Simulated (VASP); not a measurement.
# HfTaCN (R3m) in VASP: a series of runs

The runs below take HfTaCN through single point, with r2SCAN, PBEsol.

Everything below comes from runs of VASP 6.6.1. Logs are shortened: lines on timing, memory, paths and dates and some standing lists are left out, and cuts for length are marked.

### Step 1. The cell of the first run

It takes space group R3m (No. 160, trigonal). Conventional cell: a = 3.138 Å, b = 3.138 Å, c = 15.676 Å, α = 90.00°, β = 90.00°, γ = 120.00°. Within 3.0 Å of Hf (site symmetry 3m) lie 3 N at 2.25 Å and 3 C at 2.28 Å. Ta (site symmetry 3m) has 3 C at 2.14 Å and 3 N at 2.27 Å within 2.8 Å. C (site symmetry 3m) has 3 Ta at 2.14 Å and 3 Hf at 2.28 Å within 2.8 Å. N (site symmetry 3m) has 3 Hf at 2.25 Å and 3 Ta at 2.27 Å within 3.0 Å.

### Step 2. Single point, r2SCAN (functional r2SCAN, strained)

File POSCAR:

```
HfTaCN
1.0
    1.5688986962      0.9058040846      5.2252009703
   -1.5688986962      0.9058040846      5.2252009703
    0.0000000000     -1.8116081692      5.2252009703
Hf Ta C N
1 1 1 1
Direct
    0.2509315245      0.2509315245      0.2509315245
    0.7450240215      0.7450240215      0.7450240215
    0.0054337267      0.0054337267      0.0054337267
    0.4986107273      0.4986107273      0.4986107273
```

File INCAR.step1:

```
PREC = Accurate
ENCUT = 520
ISMEAR = 0
SIGMA = 0.1
LREAL = False
LASPH = True
NELM = 100
NBANDS = 23
GGA = PE
ALGO = Normal
EDIFF = 1E-4
LWAVE = True
LCHARG = False
```

File INCAR.step2:

```
PREC = Accurate
ENCUT = 520
EDIFF = 1E-7
ISMEAR = 0
SIGMA = 0.1
LREAL = False
LASPH = True
NELM = 100
ALGO = Normal
ISIF = 2
LWAVE = False
LCHARG = False
METAGGA = R2SCAN
LMIXTAU = True
NBANDS = 23
ISTART = 1
```

File KPOINTS:

```
Automatic mesh
0
Gamma
  15 15 15
```

Potentials or basis: VASP PAW PBE potentials, release 64 (Hf_pv, Ta_pv, C, N).

Started as:

```sh
$ cat potpaw_PBE.64/Hf_pv/POTCAR potpaw_PBE.64/Ta_pv/POTCAR potpaw_PBE.64/C/POTCAR potpaw_PBE.64/N/POTCAR > POTCAR
$ cp INCAR.step1 INCAR
$ mpirun -np 1 vasp_std > vasp.out
$ cp INCAR.step2 INCAR
$ mpirun -np 1 vasp_std > vasp.out
```

OUTCAR:

```text
PREC = Accurate
   ENCUT = 520
   EDIFF = 1E-7
   ISMEAR = 0
   LREAL = False
   LASPH = True
   NELM = 100
   ISIF = 2
   METAGGA = R2SCAN
   ISTART = 1

 ion  position               nearest neighbor table
   1  0.251  0.251  0.251-   4 2.25   4 2.25   4 2.25   3 2.28   3 2.28   3 2.28   2 3.10   2 3.10
                             2 3.10   2 3.26   2 3.26   2 3.26
   2  0.745  0.745  0.745-   3 2.14   3 2.14   3 2.14   4 2.27   4 2.27   4 2.27   1 3.10   1 3.10
                             1 3.10   1 3.26   1 3.26   1 3.26
   3  0.005  0.005  0.005-   2 2.14   2 2.14   2 2.14   1 2.28   1 2.28   1 2.28
   4  0.499  0.499  0.499-   1 2.25   1 2.25   1 2.25   2 2.27   2 2.27   2 2.27

  LATTYP: Found a trigonal (rhomboedric) cell.
 ALAT       =     5.5303389895
 COS(alpha) =     0.8390406186

  Lattice vectors:

 A1 = (   1.5688986962,   0.9058040846,   5.2252009703)
 A2 = (  -1.5688986962,   0.9058040846,   5.2252009703)
 A3 = (   0.0000000000,  -1.8116081692,   5.2252009703)

Analysis of symmetry for initial positions (statically):
=====================================================================
 Subroutine PRICEL returns:
 Original cell was already a primitive cell.

 Routine SETGRP: Setting up the symmetry group for a
 trigonal (rhombohedral) supercell.

 Subroutine GETGRP returns: Found  6 space group operations
 (whereof  6 operations were pure point group operations)
 out of a pool of 12 trial point group operations.

The static configuration has the point symmetry C_3v.

Analysis of symmetry for dynamics (positions and initial velocities):
=====================================================================
 Subroutine PRICEL returns:
 Original cell was already a primitive cell.

 Routine SETGRP: Setting up the symmetry group for a
 trigonal (rhombohedral) supercell.

 Subroutine GETGRP returns: Found  6 space group operations
 (whereof  6 operations were pure point group operations)
 out of a pool of 12 trial point group operations.

The dynamic configuration has the point symmetry C_3v.

 Subroutine INISYM returns: Found  6 space group operations
 (whereof  6 operations are pure point group operations),
 and found     1 'primitive' translations

----------------------------------------------------------------------------------------

                                     Primitive cell

  volume of cell :      44.5537

  direct lattice vectors                    reciprocal lattice vectors
     1.568898696  0.905804085  5.225200970     0.318694892  0.183998581  0.063793400
    -1.568898696  0.905804085  5.225200970    -0.318694892  0.183998581  0.063793400
     0.000000000 -1.811608169  5.225200970     0.000000000 -0.367997163  0.063793400

  length of vectors
     5.530338989  5.530338989  5.530338989     0.373485622  0.373485622  0.373485622

  position of ions in fractional coordinates (direct lattice)
     0.250931524  0.250931524  0.250931524
     0.745024022  0.745024022  0.745024022
     0.005433727  0.005433727  0.005433727
     0.498610727  0.498610727  0.498610727

  ion indices of the primitive-cell ions
   primitive index   ion index
                 1           1
                 2           2
                 3           3
                 4           4

----------------------------------------------------------------------------------------

 KPOINTS: Automatic mesh

Automatic generation of k-mesh.
 Grid dimensions read from file:
 generate k-points for:   15   15   15

 Generating k-lattice:

  Cartesian coordinates                     Fractional coordinates (reciprocal lattice)
     0.021246326  0.012266572  0.004252893     0.066666667  0.000000000 -0.000000000
    -0.021246326  0.012266572  0.004252893     0.000000000  0.066666667 -0.000000000
     0.000000000 -0.024533144  0.004252893    -0.000000000 -0.000000000  0.066666667

  Length of vectors
     0.024899041  0.024899041  0.024899041

  Shift w.r.t. Gamma in fractional coordinates (k-lattice)
     0.000000000  0.000000000  0.000000000

 Subroutine IBZKPT returns following result:
 ===========================================

 Found    344 irreducible k-points:

 Following reciprocal coordinates:
            Coordinates               Weight
  0.000000  0.000000  0.000000      1.000000
  0.066667 -0.000000 -0.000000      6.000000
  0.133333  0.000000  0.000000      6.000000
  0.200000  0.000000 -0.000000      6.000000
  0.266667  0.000000  0.000000      6.000000
  0.333333  0.000000  0.000000      6.000000
[... 16 lines left out ...]
  0.133333  0.133333  0.000000      6.000000
  0.200000  0.133333 -0.000000     12.000000
 [... further k-points ...]
   k-points           NKPTS =    344   k-points in BZ     NKDIM =    344   number of bands    NBANDS=     23
   number of dos      NEDOS =    301   number of ions     NIONS =      4
   total plane-waves  NPLWV =  74088
   dimension x,y,z NGX =    42 NGY =   42 NGZ =   42
   dimension x,y,z NGXF=    84 NGYF=   84 NGZF=   84
   ions per type =               1   1   1   1
   NGX,Y,Z   is equivalent  to a cutoff of  12.63, 12.63, 12.63 a.u.
   NGXF,Y,Z  is equivalent  to a cutoff of  25.25, 25.25, 25.25 a.u.
 SYSTEM =  unknown system
   PREC   = accura    normal or accurate (medium, high low for compatibility)
   ISTART =      1    job   : 0-new  1-cont  2-samecut
   ICHARG =      0    charge: 1-file 2-atom 10-const
   ISPIN  =      1    spin polarized calculation?
   LNONCOLLINEAR =      F non collinear calculations
   LSORBIT =      F    spin-orbit coupling
   LASPH  =      T    aspherical Exc in radial PAW
   ENCUT  =  520.0 eV  38.22 Ry    6.18 a.u.  10.28 10.28 10.28*2*pi/ulx,y,z
   NELM   =    100;   NELMIN=  2; NELMDL=  0     # of ELM steps
   EDIFF  = 0.1E-06   stopping-criterion for ELM
   LREAL  =      F    real-space projection
   EDIFFG = 0.1E-05   stopping-criterion for IOM
   NSW    =      0    number of steps for IOM
   IBRION =     -1    ionic relax: 0-MD 1-quasi-New 2-CG
   NFREE  =      0    steps in history (QN), initial steepest desc. (CG)
   ISIF   =      2    stress and relaxation
   ISYM   =      2    0-nonsym 1-usesym 2-fastsym
   POTIM  = 0.5000    time-step for ionic-motion
   TEBEG  =    0.0;   TEEND  =   0.0 temperature during run
   PSTRESS=    0.0 pullay stress
   NELECT =      30.0000    total number of electrons
   NUPDOWN=      -1.0000    fix difference up-down
   EMIN   =  10.00;   EMAX   =-10.00  energy-range for DOS
   EFERMI =   0.00;   METHOD = LEGACY
   ISMEAR =     0;   SIGMA  =   0.10  broadening in eV -4-tet -1-fermi 0-gaus
   EFERMI_NEDOS =   21; number of points for ismear=-14 and -15
   IALGO  =     38    algorithm
   IMIX   =      4    mixing-type and parameters
     AMIX     =   0.40;   BMIX     =  1.00
     AMIX_MAG =   1.60;   BMIX_MAG =  1.00
  volume/ion in A,a.u.               =      11.14        75.17
  Fermi-wavevector in a.u.,A,eV,Ry     =   1.434897  2.711562 28.013441  2.058930
  Thomas-Fermi vector in A             =   2.554255
   LORBIT       =      0    0 simple, 1 ext, 2 COOP (PROOUT), +10 PAW based schemes
   METAGGA = R2SCAN    functional components
   LHFCALC =     F    Hartree Fock is set to
   AEXX    =    0.0000 exact exchange contribution
   IVDW    =     0    specifies the selected vdW correction
   LEPSILON=     F    determine dielectric tensor
   LRPA    =     F    only Hartree local field effects (RPA)
 non-spin polarized calculation
 Gauss-broadening in eV      SIGMA  =   0.10
  energy-cutoff  :      520.00
  volume of cell :       44.55
 maximum number of plane-waves:      1216
 NGX is ok and might be reduce to    42
   NGX = 21   NGY = 21   NGZ = 21

 number of electron      30.0000000 magnetization

 Free energy of the ion-electron system (eV)
  ---------------------------------------------------
  ext. energy  EPLUGINS =         0.00000000
  ---------------------------------------------------
  free energy    TOTEN  =      -117.81214467 eV

  energy without entropy =     -117.80629531  energy(sigma->0) =     -117.80921999

 E-fermi :   8.4346     XC(G=0): -13.9549

 val. band max:        8.4312920269   @ k =  -0.4667   0.2667   0.0000
 cond. band min:       8.4391710533   @ k =   0.3333   0.2667   0.1333
 fundamental gap:      0.0078790264
 Fermi energy:         8.4346040240

 k-point     1 :       0.0000    0.0000    0.0000
  band No.  band energies     occupation
      1     -28.4707      2.00000
      2     -28.1245      2.00000
      3     -28.1245      2.00000
      4     -24.0436      2.00000
      5     -23.5355      2.00000
      6     -23.5355      2.00000
[... 15 lines left out ...]
     22      12.2027      0.00000
     23      13.0565      0.00000

 k-point     2 :       0.0667   -0.0000   -0.0000
  band No.  band energies     occupation
      1     -28.4643      2.00000
      2     -28.1517      2.00000
      3     -28.1305      2.00000
      4     -24.0383      2.00000
      5     -23.5736      2.00000
      6     -23.5434      2.00000
[... 15 lines left out ...]
     22      12.4671      0.00000
     23      13.3667      0.00000

 k-point     3 :       0.1333    0.0000    0.0000
  band No.  band energies     occupation
      1     -28.4464      2.00000
      2     -28.2277      2.00000
      3     -28.1473      2.00000
      4     -24.0234      2.00000
      5     -23.6798      2.00000
      6     -23.5658      2.00000
[... 15 lines left out ...]
     22      12.5455      0.00000
     23      14.3998      0.00000
[... 495 lines left out ...]
 k-point    23 :       0.1333    0.1333    0.0000
  band No.  band energies     occupation
      1     -28.4454      2.00000
      2     -28.2278      2.00000
      3     -28.1474      2.00000
      4     -24.0259      2.00000
      5     -23.6793      2.00000
      6     -23.5655      2.00000
[... 15 lines left out ...]
     22      12.9248      0.00000
     23      14.0327      0.00000

 k-point    24 :       0.2000    0.1333   -0.0000
  band No.  band energies     occupation
      1     -28.4290      2.00000
      2     -28.2933      2.00000
      3     -28.1662      2.00000
      4     -24.0126      2.00000
      5     -23.7691      2.00000
      6     -23.5903      2.00000
[... 15 lines left out ...]
     22      13.4550      0.00000
     23      14.8649      0.00000

 [... further k-points ...]

------------------------ aborting loop because EDIFF is reached ----------------------------------------

  FORCE on cell =-STRESS in cart. coord.  units (eV):
  Direction    XX          YY          ZZ          XY          YZ          ZX
  --------------------------------------------------------------------------------------
  -------------------------------------------------------------------------------------
  Total        2.8910042      2.8910042      1.3190621      0.0000000      0.0000000      0.0000000
  in kB      103.9623012    103.9623012     47.4342882      0.0000000      0.0000000      0.0000000
  external PRESSURE =      85.1196302 kB  Pullay stress =       0.0000000 kB

 VOLUME and BASIS-vectors are now :
 -----------------------------------------------------------------------------
  energy-cutoff  :      520.00
  volume of cell :       44.55
      direct lattice vectors                 reciprocal lattice vectors
     1.568898696  0.905804085  5.225200970     0.318694892  0.183998581  0.063793400
    -1.568898696  0.905804085  5.225200970    -0.318694892  0.183998581  0.063793400
     0.000000000 -1.811608169  5.225200970     0.000000000 -0.367997163  0.063793400

 POSITION                                       TOTAL-FORCE (eV/Angst)
 -----------------------------------------------------------------------------------
      0.00000      0.00000      3.93350         0.000000     -0.000000      0.749447
      0.00000      0.00000     11.67870         0.000000     -0.000000      0.644935
      0.00000      0.00000      0.08518         0.000000      0.000000     -1.323371
      0.00000      0.00000      7.81602         0.000000     -0.000000     -0.071011
 -----------------------------------------------------------------------------------
    total drift:                               -0.000000      0.000000      0.000119

  FREE ENERGIE OF THE ION-ELECTRON SYSTEM (eV)
  ---------------------------------------------------
  free  energy   TOTEN  =      -117.8121446741 eV

  energy  without entropy=     -117.8062953144  energy(sigma->0) =     -117.80921999
```

Run time: 86 min. Hardware: 1 thread of AMD EPYC 7R43 (Zen 3), shared host; peak memory 0.56 GiB.

What came out:

- Free energy: -117.8121 eV
- Pressure: 8.5 GPa
- Largest force: 1.323 eV/Å
- Band gap on the k mesh: zero (band 15 reaches 9.56 eV, above the bottom of band 16 at 7.74 eV)

Forces on the atoms (eV/Å):
```
Hf   0.000  0.000  0.749
Ta   0.000  0.000  0.645
C    0.000  0.000 -1.323
N    0.000  0.000 -0.071
```

Stress tensor (GPa, compression positive):
```
10.40  0.00  0.00
 0.00 10.40  0.00
 0.00  0.00  4.74
```

Caveat: the cell differs from its parent crystal (functional r2SCAN, strained); the PAW data sets were made with another functional, which shifts forces and pressure a little; spin-orbit coupling is left out, which moves the levels of the heavy elements.

### Step 3. Single point, PBEsol (strained)

File INCAR:

```
ALGO = Normal ; EDIFF = 1E-6
ENCUT = 520 ; GGA = PS
ISIF = 2 ; ISMEAR = 0
LASPH = T ; LCHARG = F
LREAL = F ; LWAVE = F
NBANDS = 23 ; NELM = 100
PREC = Accurate ; SIGMA = 0.1
```

File KPOINTS:

```
k-points
0
Gamma
  15 15 15
```

File POSCAR:

```
HfTaCN
1.0
    1.6139488598      0.9318138087      4.8229239358
   -1.6139488598      0.9318138087      4.8229239358
    0.0000000000     -1.8636276173      4.8229239358
Hf Ta C N
1 1 1 1
Direct
    0.2410411364      0.2410411364      0.2410411364
    0.7277417519      0.7277417519      0.7277417519
    0.0122066374      0.0122066374      0.0122066374
    0.5190104743      0.5190104743      0.5190104743
```

Potentials or basis: VASP PAW PBE potentials, release 64 (Hf_pv, Ta_pv, C, N).

Started as:

```sh
$ cat potpaw_PBE.64/Hf_pv/POTCAR potpaw_PBE.64/Ta_pv/POTCAR potpaw_PBE.64/C/POTCAR potpaw_PBE.64/N/POTCAR > POTCAR
$ mpirun -np 1 vasp_std > vasp.out
```

It took 12 min on 1 thread of AMD EPYC 7R43 (Zen 3), shared host; peak memory 0.51 GiB.

It converged, with:

- Free energy: -43.3455 eV
- Pressure: 38.6 GPa
- Largest force: 7.155 eV/Å
- Band gap on the k mesh: zero (band 15 reaches 8.83 eV, above the bottom of band 16 at 7.52 eV)

Forces in eV/Å, atoms in the order of the input:
```
Hf   0.000  0.000  1.405
Ta   0.000  0.000  7.155
C    0.000  0.000 -3.887
N    0.000  0.000 -4.674
```

Stress tensor (GPa, compression positive):
```
36.48  0.00  0.00
 0.00 36.48  0.00
 0.00  0.00 42.70
```

Levels at points of the mesh, in eV from the Fermi level:
```tsv
k point	band 13	band 14	band 15	band 16	band 17	band 18
(0.00, 0.00, 0.00)	-3.89	-3.02	-0.57	-0.57	2.11	3.39
```

Caveat: the cell differs from its parent crystal (strained); the PAW data sets were made with another functional, which shifts forces and pressure a little; spin-orbit coupling is left out, which moves the levels of the heavy elements.
